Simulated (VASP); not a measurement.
Wanted: the native input for a VASP 6.6.1 run.

```
Task                   : single point
Functional             : PBEsol
Potentials or basis    : VASP PAW PBE potentials, release 64 (Ta_pv, Cu, N)
Cutoff                 : 520 eV
k mesh                 : 12 × 12 × 12
Occupations            : gaussian, width 0.01 eV
Spin                   : no spin polarisation
Dipole correction      : no
Further INCAR settings : ALGO = Normal; EDIFF = 1e-07; NBANDS = 24
```

The structure of TaCuN2 lies in POSCAR:

```
TaCuN2
1.0
    1.4916434906      0.8612007708      5.6641868976
   -1.4916434906      0.8612007708      5.6641868976
    0.0000000000     -1.7224015416      5.6641868976
Ta Cu N
1 1 2
Direct
    0.5000000000      0.5000000000      0.5000000000
    0.0000000000      0.0000000000      0.0000000000
    0.1036307834      0.1036307834      0.1036307834
    0.8963692166      0.8963692166      0.8963692166
```

The input as run:

INCAR

```
PREC = Accurate
ENCUT = 520
EDIFF = 1E-7
ISMEAR = 0
SIGMA = 0.01
LREAL = F
LASPH = T
NELM = 60
ALGO = Normal
ISIF = 2
LWAVE = F
LCHARG = F
GGA = PS
NBANDS = 24
```

KPOINTS

```
Automatic mesh
0
Gamma
  12 12 12
```

Potentials or basis: VASP PAW PBE potentials, release 64 (Ta_pv, Cu, N).

Command:

```bash
$ cat potpaw_PBE.64/Ta_pv/POTCAR potpaw_PBE.64/Cu/POTCAR potpaw_PBE.64/N/POTCAR > POTCAR
$ mpirun -np 1 vasp_std > vasp.out
```

Results of the run:

| Property | Result |
| --- | --- |
| Pressure | 31.2 GPa |
| Largest force | 0.046 eV/Å |
| Band gap on the k mesh | 0.05 eV (least direct gap 0.50 eV) |

Caveat: the cell stands under pressure; the PAW data sets were made with another functional, which shifts forces and pressure a little; spin-orbit coupling is left out, which moves the levels of the heavy elements.

It took 15 min on 1 thread of Oxide Virtual Turin-like Processor, with other jobs on the host, peak memory 0.44 GiB.
